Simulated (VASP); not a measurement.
# SnF4 (I4/mmm) in VASP: a series of runs

Runs on SnF4. Level: PBEsol. Tasks: single point.

Program: VASP 6.6.1. These are calculated values, not measurements. Logs are shortened: lines on timing, memory, paths and dates and some standing lists are left out, and cuts for length are marked.

### 1 The cell of the first run

Symmetry: I4/mmm, No. 139, tetragonal system. Conventional cell: a = 3.888 Å, b = 3.888 Å, c = 8.247 Å, α = 90.00°, β = 90.00°, γ = 90.00°. Within 2.6 Å of Sn (site symmetry 4/mmm) lie 6 F at 1.94 to 1.95 Å. F (site symmetry 4mm) has 1 Sn at 1.95 Å within 2.6 Å. F (site symmetry mmm) has 2 Sn at 1.94 Å within 2.6 Å.

### 2 Single point, PBEsol (strain -0.040 along x and y, +0.040 along z)

INCAR reads:

```
PREC     = Accurate       # precision mode
ENCUT    = 520            # plane-wave cutoff, eV
EDIFF    = 1E-6           # SCF threshold, eV
ISMEAR   = 0              # smearing method
SIGMA    = 0.05           # smearing width, eV
LREAL    = F              # projectors in reciprocal space
LASPH    = T              # aspherical terms in the spheres
NELM     = 80             # most SCF steps
ALGO     = Normal         # electronic algorithm
ISIF     = 2              # what is computed and relaxed
LWAVE    = F              # write WAVECAR
LCHARG   = T              # write CHGCAR
GGA      = PS             # functional
LELF     = T              # ELF
LVHAR    = T            
NBANDS   = 29             # bands
```

KPOINTS reads:

```
regular mesh
0
Gamma
  8 8 8
```

POSCAR reads:

```
SnF4
1.0
   -1.9440000000      1.9440000000      4.1236000000
    1.9440000000     -1.9440000000      4.1236000000
    1.9440000000      1.9440000000     -4.1236000000
Sn F
1 4
Direct
    0.0000000000      0.0000000000      0.0000000000
    0.2370000000      0.2370000000      0.0000000000
    0.7630000000      0.7630000000      0.0000000000
    0.5000000000      0.0000000000      0.5000000000
    0.0000000000      0.5000000000      0.5000000000
```

Potentials or basis: VASP PAW PBE potentials, release 64 (Sn_d, F).

Launch:

```console
cat potpaw_PBE.64/Sn_d/POTCAR potpaw_PBE.64/F/POTCAR > POTCAR
mpirun -np 1 vasp_std > vasp.out
```

OUTCAR:

```text
PREC = Accurate
   ENCUT = 520
   EDIFF = 1E-6
   ISMEAR = 0
   LREAL = F
   LASPH = T
   NELM = 80
   ISIF = 2
   GGA = PS

 ion  position               nearest neighbor table
   1  0.000  0.000  0.000-   4 1.94   5 1.94   5 1.94   4 1.94   2 1.95   3 1.95
   2  0.237  0.237  0.000-   1 1.95
   3  0.763  0.763  0.000-   1 1.95
   4  0.500  0.000  0.500-   1 1.94   1 1.94
   5  0.000  0.500  0.500-   1 1.94   1 1.94

  LATTYP: Found a body centered tetragonal cell.
 ALAT       =     3.8880000000
 C/A-ratio  =     2.1211934156

  Lattice vectors:

 A1 = (  -1.9440000000,   1.9440000000,   4.1236000000)
 A2 = (   1.9440000000,  -1.9440000000,   4.1236000000)
 A3 = (   1.9440000000,   1.9440000000,  -4.1236000000)

Analysis of symmetry for initial positions (statically):
=====================================================================
 Subroutine PRICEL returns:
 Original cell was already a primitive cell.

 Routine SETGRP: Setting up the symmetry group for a
 body centered tetragonal supercell.

 Subroutine GETGRP returns: Found 16 space group operations
 (whereof 16 operations were pure point group operations)
 out of a pool of 16 trial point group operations.

The static configuration has the point symmetry D_4h.

Analysis of symmetry for dynamics (positions and initial velocities):
=====================================================================
 Subroutine PRICEL returns:
 Original cell was already a primitive cell.

 Routine SETGRP: Setting up the symmetry group for a
 body centered tetragonal supercell.

 Subroutine GETGRP returns: Found 16 space group operations
 (whereof 16 operations were pure point group operations)
 out of a pool of 16 trial point group operations.

The dynamic configuration has the point symmetry D_4h.

 Subroutine INISYM returns: Found 16 space group operations
 (whereof 16 operations are pure point group operations),
 and found     1 'primitive' translations

----------------------------------------------------------------------------------------

                                     Primitive cell

  volume of cell :      62.3346

[... 91 lines left out ...]
   LASPH  =      T    aspherical Exc in radial PAW
   ENCUT  =  520.0 eV  38.22 Ry    6.18 a.u.   9.21  9.21  9.21*2*pi/ulx,y,z
   NELM   =     80;   NELMIN=  2; NELMDL= -5     # of ELM steps
   EDIFF  = 0.1E-05   stopping-criterion for ELM
   LREAL  =      F    real-space projection
   EDIFFG = 0.1E-04   stopping-criterion for IOM
   NSW    =      0    number of steps for IOM
   IBRION =     -1    ionic relax: 0-MD 1-quasi-New 2-CG
   NFREE  =      0    steps in history (QN), initial steepest desc. (CG)
   ISIF   =      2    stress and relaxation
   ISYM   =      2    0-nonsym 1-usesym 2-fastsym
   POTIM  = 0.5000    time-step for ionic-motion
   TEBEG  =    0.0;   TEEND  =   0.0 temperature during run
   PSTRESS=    0.0 pullay stress
   NELECT =      42.0000    total number of electrons
   NUPDOWN=      -1.0000    fix difference up-down
   EMIN   =  10.00;   EMAX   =-10.00  energy-range for DOS
   EFERMI =   0.00;   METHOD = LEGACY
   ISMEAR =     0;   SIGMA  =   0.05  broadening in eV -4-tet -1-fermi 0-gaus
   EFERMI_NEDOS =   21; number of points for ismear=-14 and -15
   IALGO  =     38    algorithm
   IMIX   =      4    mixing-type and parameters
     AMIX     =   0.40;   BMIX     =  1.00
     AMIX_MAG =   1.60;   BMIX_MAG =  1.00
  volume/ion in A,a.u.               =      12.47        84.13
  Fermi-wavevector in a.u.,A,eV,Ry     =   1.435208  2.712150 28.025588  2.059823
  Thomas-Fermi vector in A             =   2.554532
   LORBIT       =      0    0 simple, 1 ext, 2 COOP (PROOUT), +10 PAW based schemes
   GGA     = PS    functional components
   LHFCALC =     F    Hartree Fock is set to
   AEXX    =    0.0000 exact exchange contribution
   IVDW    =     0    specifies the selected vdW correction
   LEPSILON=     F    determine dielectric tensor
   LRPA    =     F    only Hartree local field effects (RPA)
 non-spin polarized calculation
 Gauss-broadening in eV      SIGMA  =   0.05
  energy-cutoff  :      520.00
  volume of cell :       62.33
 maximum number of plane-waves:      1696
 NGX is ok and might be reduce to    40
   NGX = 19   NGY = 19   NGZ = 19

 number of electron      42.0000005 magnetization

 Free energy of the ion-electron system (eV)
  ---------------------------------------------------
  ext. energy  EPLUGINS =         0.00000000
  ---------------------------------------------------
  free energy    TOTEN  =       -23.37979643 eV

  energy without entropy =      -23.37979643  energy(sigma->0) =      -23.37979643

 E-fermi :   1.3660     XC(G=0): -10.1987

 val. band max:        1.0285282359   @ k =   0.5000   0.5000  -0.0000
 cond. band min:       3.7966004190   @ k =   0.0000   0.0000   0.0000
 fundamental gap:      2.7680721831
 Fermi energy:         1.3659650470

 k-point     1 :       0.0000    0.0000    0.0000
  band No.  band energies     occupation
      1     -22.9539      2.00000
      2     -22.8971      2.00000
      3     -20.4054      2.00000
      4     -18.7588      2.00000
      5     -18.7546      2.00000
      6     -18.5743      2.00000
[... 757 lines left out ...]
     28      16.5956      0.00000
     29      17.2278      0.00000

 [... further k-points ...]

------------------------ aborting loop because EDIFF is reached ----------------------------------------

  FORCE on cell =-STRESS in cart. coord.  units (eV):
  Direction    XX          YY          ZZ          XY          YZ          ZX
  --------------------------------------------------------------------------------------
  -------------------------------------------------------------------------------------
  Total        7.8153589      7.8153589     -4.2081094      0.0000000     -0.0000000      0.0000000
  in kB      200.8771161    200.8771161   -108.1604682      0.0000000     -0.0000000      0.0000000
  external PRESSURE =      97.8645880 kB  Pullay stress =       0.0000000 kB

 VOLUME and BASIS-vectors are now :
 -----------------------------------------------------------------------------
  energy-cutoff  :      520.00
  volume of cell :       62.33
      direct lattice vectors                 reciprocal lattice vectors
    -1.944000000  1.944000000  4.123600000     0.000000000  0.257201646  0.121253274
     1.944000000 -1.944000000  4.123600000     0.257201646  0.000000000  0.121253274
     1.944000000  1.944000000 -4.123600000     0.257201646  0.257201646  0.000000000

 POSITION                                       TOTAL-FORCE (eV/Angst)
 -----------------------------------------------------------------------------------
      0.00000      0.00000      0.00000        -0.000000     -0.000000      0.000000
      0.00000      0.00000      1.95459         0.000000      0.000000     -0.901891
      0.00000      0.00000      6.29261         0.000000      0.000000      0.901891
      0.00000      1.94400      0.00000        -0.000000     -0.000000      0.000000
      1.94400      0.00000      0.00000        -0.000000     -0.000000      0.000000
 -----------------------------------------------------------------------------------
    total drift:                                0.000000      0.000000     -0.000000

  FREE ENERGIE OF THE ION-ELECTRON SYSTEM (eV)
  ---------------------------------------------------
  free  energy   TOTEN  =       -23.3797964268 eV

  energy  without entropy=      -23.3797964268  energy(sigma->0) =      -23.37979643
```

OSZICAR:

```text
N       E                     dE             d eps       ncg     rms          rms(c)
DAV:   1     0.506196982346E+03    0.50620E+03   -0.22291E+04  3706   0.199E+03
DAV:   2     0.310610930621E+02   -0.47514E+03   -0.44889E+03  3921   0.582E+02
DAV:   3    -0.242768633156E+02   -0.55338E+02   -0.54906E+02  3764   0.169E+02
DAV:   4    -0.261141003929E+02   -0.18372E+01   -0.18345E+01  4203   0.337E+01
DAV:   5    -0.261553322000E+02   -0.41232E-01   -0.41229E-01  3944   0.503E+00    0.109E+01
DAV:   6    -0.235409320963E+02    0.26144E+01   -0.72266E+00  4870   0.369E+01    0.525E+00
DAV:   7    -0.234377746652E+02    0.10316E+00   -0.48935E-01  4291   0.581E+00    0.245E+00
DAV:   8    -0.233807165831E+02    0.57058E-01   -0.86752E-02  4858   0.336E+00    0.509E-01
DAV:   9    -0.233792692503E+02    0.14473E-02   -0.16619E-02  5351   0.151E+00    0.149E-01
DAV:  10    -0.233798252682E+02   -0.55602E-03   -0.37438E-03  4404   0.508E-01    0.598E-02
DAV:  11    -0.233797846733E+02    0.40595E-04   -0.21096E-04  4413   0.181E-01    0.330E-02
DAV:  12    -0.233797952157E+02   -0.10542E-04   -0.39844E-05  3941   0.480E-02    0.173E-02
DAV:  13    -0.233797963029E+02   -0.10872E-05   -0.71208E-06  3821   0.385E-02    0.269E-03
DAV:  14    -0.233797964268E+02   -0.12394E-06   -0.63550E-07  2867   0.169E-02
   1 F= -.23379796E+02 E0= -.23379796E+02  d E =-.183496E-23
```

Run time: 72 s. Hardware: 1 thread of Intel Xeon 6975P-C (Granite Rapids), shared host; peak memory 0.28 GiB.

Results:

```yaml
Free_energy: -23.3798 eV
Pressure: 9.8 GPa
Largest_force: 0.902 eV/Å
Band_gap_on_the_k_mesh: 2.77 eV (least direct gap 3.02 eV)
```

Forces in eV/Å, atoms in the order of the input:
```
Sn   0.000  0.000  0.000
F    0.000  0.000 -0.902
F    0.000  0.000  0.902
F    0.000  0.000  0.000
F    0.000  0.000  0.000
```

Caveat: the cell differs from its parent crystal (strain -0.040 along x and y, +0.040 along z); the cell stands under pressure; the PAW data sets were made with another functional, which shifts forces and pressure a little; spin-orbit coupling is left out, which moves the levels of the heavy elements. A k mesh can miss the band edges.

### 3 Single point, PBEsol (strain -0.040 along x and y, +0.080 along z)

INCAR reads:

```
SYSTEM = SnF4
PREC = Accurate ; ENCUT = 520
EDIFF = 1E-7 ; ISMEAR = 0
SIGMA = 0.05 ; LREAL = .FALSE.
LASPH = .TRUE. ; NELM = 100
ALGO = Normal ; ISIF = 2
LWAVE = .FALSE. ; LCHARG = .FALSE.
GGA = PS ; NBANDS = 29
```

KPOINTS reads:

```
regular mesh
0
G
  8 8 8
  0 0 0
```

POSCAR, as its differences from that of step 2:

```diff
@@ -2,5 +2,5 @@
 1.0
-   -1.9440000000      1.9440000000      4.1236000000
-    1.9440000000     -1.9440000000      4.1236000000
-    1.9440000000      1.9440000000     -4.1236000000
+   -1.9440000000      1.9440000000      4.2822000000
+    1.9440000000     -1.9440000000      4.2822000000
+    1.9440000000      1.9440000000     -4.2822000000
 Sn F
```

Potentials or basis: VASP PAW PBE potentials, release 64 (Sn_d, F).

Launch:

```console
cat potpaw_PBE.64/Sn_d/POTCAR potpaw_PBE.64/F/POTCAR > POTCAR
mpirun -np 1 vasp_std > vasp.out
```

Run time: 75 s. Hardware: 1 thread of Intel Xeon 6975P-C (Granite Rapids), shared host; peak memory 0.28 GiB.

It converged, with:

```
Free energy            : -23.1223 eV
Pressure               : 4.7 GPa
Largest force          : 2.033 eV/Å
Band gap on the k mesh : 2.00 eV (least direct gap 2.23 eV)
```

Forces on the atoms (eV/Å):
```
Sn   0.000  0.000  0.000
F    0.000  0.000 -2.033
F    0.000  0.000  2.033
F    0.000  0.000  0.000
F    0.000  0.000  0.000
```

Stress tensor (GPa, compression positive):
```
 18.86   0.00   0.00
  0.00  18.86   0.00
  0.00   0.00 -23.72
```

Levels at points of the mesh, in eV from the valence-band top:
```tsv
k point	band 19	band 20	band 21	band 22	band 23	band 24
(0.00, 0.00, 0.00)	-1.50	-0.23	-0.23	2.00	10.40	11.60
(0.50, 0.00, 0.00)	-0.90	-0.89	-0.84	4.83	8.44	10.02
(0.50, 0.50, 0.00)	-1.48	-0.16	0.00	6.77	7.90	8.51
(0.50, 0.50, 0.50)	-1.45	-0.18	-0.18	3.05	8.85	10.98
```

Caveat: the cell differs from its parent crystal (strain -0.040 along x and y, +0.080 along z); the cell stands under pressure; the PAW data sets were made with another functional, which shifts forces and pressure a little; spin-orbit coupling is left out, which moves the levels of the heavy elements.

### 4 Single point, PBEsol (strain +0.040 along x and y, -0.080 along z)

INCAR reads:

```
ALGO = Normal
EDIFF = 1E-7
ENCUT = 520
GGA = PS
ISIF = 2
ISMEAR = 0
LASPH = T
LCHARG = F
LREAL = F
LWAVE = F
NBANDS = 29
NELM = 80
PREC = Accurate
SIGMA = 0.05
```

KPOINTS reads:

```
k-points
0
Gamma
  8 8 8
```

POSCAR, as its differences from that of step 3:

```diff
@@ -2,5 +2,5 @@
 1.0
-   -1.9440000000      1.9440000000      4.2822000000
-    1.9440000000     -1.9440000000      4.2822000000
-    1.9440000000      1.9440000000     -4.2822000000
+   -2.1060000000      2.1060000000      3.6478000000
+    2.1060000000     -2.1060000000      3.6478000000
+    2.1060000000      2.1060000000     -3.6478000000
 Sn F
```

Launch:

```console
cat potpaw_PBE.64/Sn_d/POTCAR potpaw_PBE.64/F/POTCAR > POTCAR
mpirun -np 1 vasp_std > vasp.out
```

Run time: 51 s. Hardware: 1 thread of Intel Xeon 6975P-C (Granite Rapids), shared host; peak memory 0.24 GiB.

The run converged. Its results:

- Free energy: -22.8720 eV
- Pressure: 15.4 GPa
- Largest force: 5.949 eV/Å
- Band gap on the k mesh: 4.60 eV (least direct gap 5.08 eV)

Forces on the atoms (eV/Å):
```
Sn   0.000  0.000  0.000
F    0.000  0.000  5.949
F    0.000  0.000 -5.949
F    0.000  0.000  0.000
F    0.000  0.000  0.000
```

Stress tensor (GPa, compression positive):
```
-3.85  0.00  0.00
 0.00 -3.85  0.00
 0.00  0.00 53.90
```

Levels at points of the mesh, in eV from the valence-band top:
```csv
k point,band 19,band 20,band 21,band 22,band 23,band 24
"(0.00, 0.00, 0.00)",-0.50,-0.50,-0.49,4.60,12.53,12.85
"(0.50, 0.00, 0.00)",-0.57,-0.52,-0.20,7.15,9.77,12.46
"(0.50, 0.50, 0.00)",-0.38,-0.24,0.00,8.74,9.13,9.70
"(0.50, 0.50, 0.50)",-0.61,-0.57,-0.57,6.04,11.34,13.27
```

Caveat: the cell differs from its parent crystal (strain +0.040 along x and y, -0.080 along z); the cell stands under pressure; the PAW data sets were made with another functional, which shifts forces and pressure a little; spin-orbit coupling is left out, which moves the levels of the heavy elements. A k mesh can miss the band edges.

### 5 Single point, PBEsol (strain +0.000 along x and y, +0.040 along z)

INCAR reads:

```
PREC     = Accurate       # precision mode
ENCUT    = 520            # plane-wave cutoff, eV
EDIFF    = 1E-7           # SCF threshold, eV
ISMEAR   = 0              # smearing method
SIGMA    = 0.05           # smearing width, eV
LREAL    = F              # projectors in reciprocal space
LASPH    = T              # aspherical terms in the spheres
NELM     = 80             # most SCF steps
ALGO     = Normal         # electronic algorithm
ISIF     = 2              # what is computed and relaxed
LWAVE    = F              # write WAVECAR
LCHARG   = T              # write CHGCAR
GGA      = PS             # functional
LELF     = T              # ELF
LVHAR    = T            
NBANDS   = 29             # bands
```

KPOINTS reads:

```
Automatic mesh
0
Gamma
  8 8 8
```

POSCAR, as its differences from that of step 4:

```diff
@@ -2,5 +2,5 @@
 1.0
-   -2.1060000000      2.1060000000      3.6478000000
-    2.1060000000     -2.1060000000      3.6478000000
-    2.1060000000      2.1060000000     -3.6478000000
+   -2.0250000000      2.0250000000      4.1236000000
+    2.0250000000     -2.0250000000      4.1236000000
+    2.0250000000      2.0250000000     -4.1236000000
 Sn F
```

Launch:

```console
cat potpaw_PBE.64/Sn_d/POTCAR potpaw_PBE.64/F/POTCAR > POTCAR
mpirun -np 1 vasp_std > vasp.out
```

Wall time 85 s (1 thread of Intel Xeon 6975P-C (Granite Rapids), shared host); peak memory 0.28 GiB.

It converged, with:

- Free energy: -23.7625 eV
- Pressure: -1.4 GPa
- Largest force: 1.108 eV/Å
- Band gap on the k mesh: 2.61 eV (least direct gap 2.83 eV)

Forces on the atoms (eV/Å):
```
Sn   0.000  0.000  0.000
F    0.000  0.000 -1.108
F    0.000  0.000  1.108
F    0.000  0.000  0.000
F    0.000  0.000  0.000
```

Stress tensor (GPa, compression positive):
```
  3.53   0.00   0.00
  0.00   3.53   0.00
  0.00   0.00 -11.31
```

Levels at points of the mesh, in eV from the valence-band top:
```csv
k point,band 19,band 20,band 21,band 22,band 23,band 24
"(0.00, 0.00, 0.00)",-1.22,-0.22,-0.22,2.61,11.02,12.10
"(0.50, 0.00, 0.00)",-0.75,-0.66,-0.60,5.20,8.76,10.92
"(0.50, 0.50, 0.00)",-0.87,-0.22,0.00,6.98,8.16,8.72
"(0.50, 0.50, 0.50)",-1.12,-0.16,-0.16,3.65,9.66,11.93
```

Caveat: the cell differs from its parent crystal (strain +0.000 along x and y, +0.040 along z); the PAW data sets were made with another functional, which shifts forces and pressure a little; spin-orbit coupling is left out, which moves the levels of the heavy elements.

### 6 Overview

| cell | gap on the mesh (eV) | pressure (GPa) | largest force (eV/Å) |
| --- | --- | --- | --- |
| a = 4.956 Å, angles 133.8, 133.8, 67.4°, 5 atoms | 2.77 | 9.8 | 0.90 |
| a = 5.089 Å, angles 135.1, 135.1, 65.4°, 5 atoms | 2.00 | 4.7 | 2.03 |
| a = 4.709 Å, angles 126.9, 126.9, 78.5°, 5 atoms | 4.60 | 15.4 | 5.95 |
| a = 5.020 Å, angles 132.4, 132.4, 69.6°, 5 atoms | 2.61 | -1.4 | 1.11 |

Alike in all rows: task single point; level PBEsol; potentials or basis VASP PAW PBE potentials, release 64 (Sn_d, F); no spin polarisation; k mesh 8 × 8 × 8; cutoff (eV) 520; smearing gaussian 0.05 eV.

Caveats: the PAW data sets were made with another functional, which shifts forces and pressure a little; spin-orbit coupling is left out, which moves the levels of the heavy elements; the cell stands under pressure (at least some runs).

Total energies depend on the potentials used, so only differences within one code and one set of settings carry meaning.
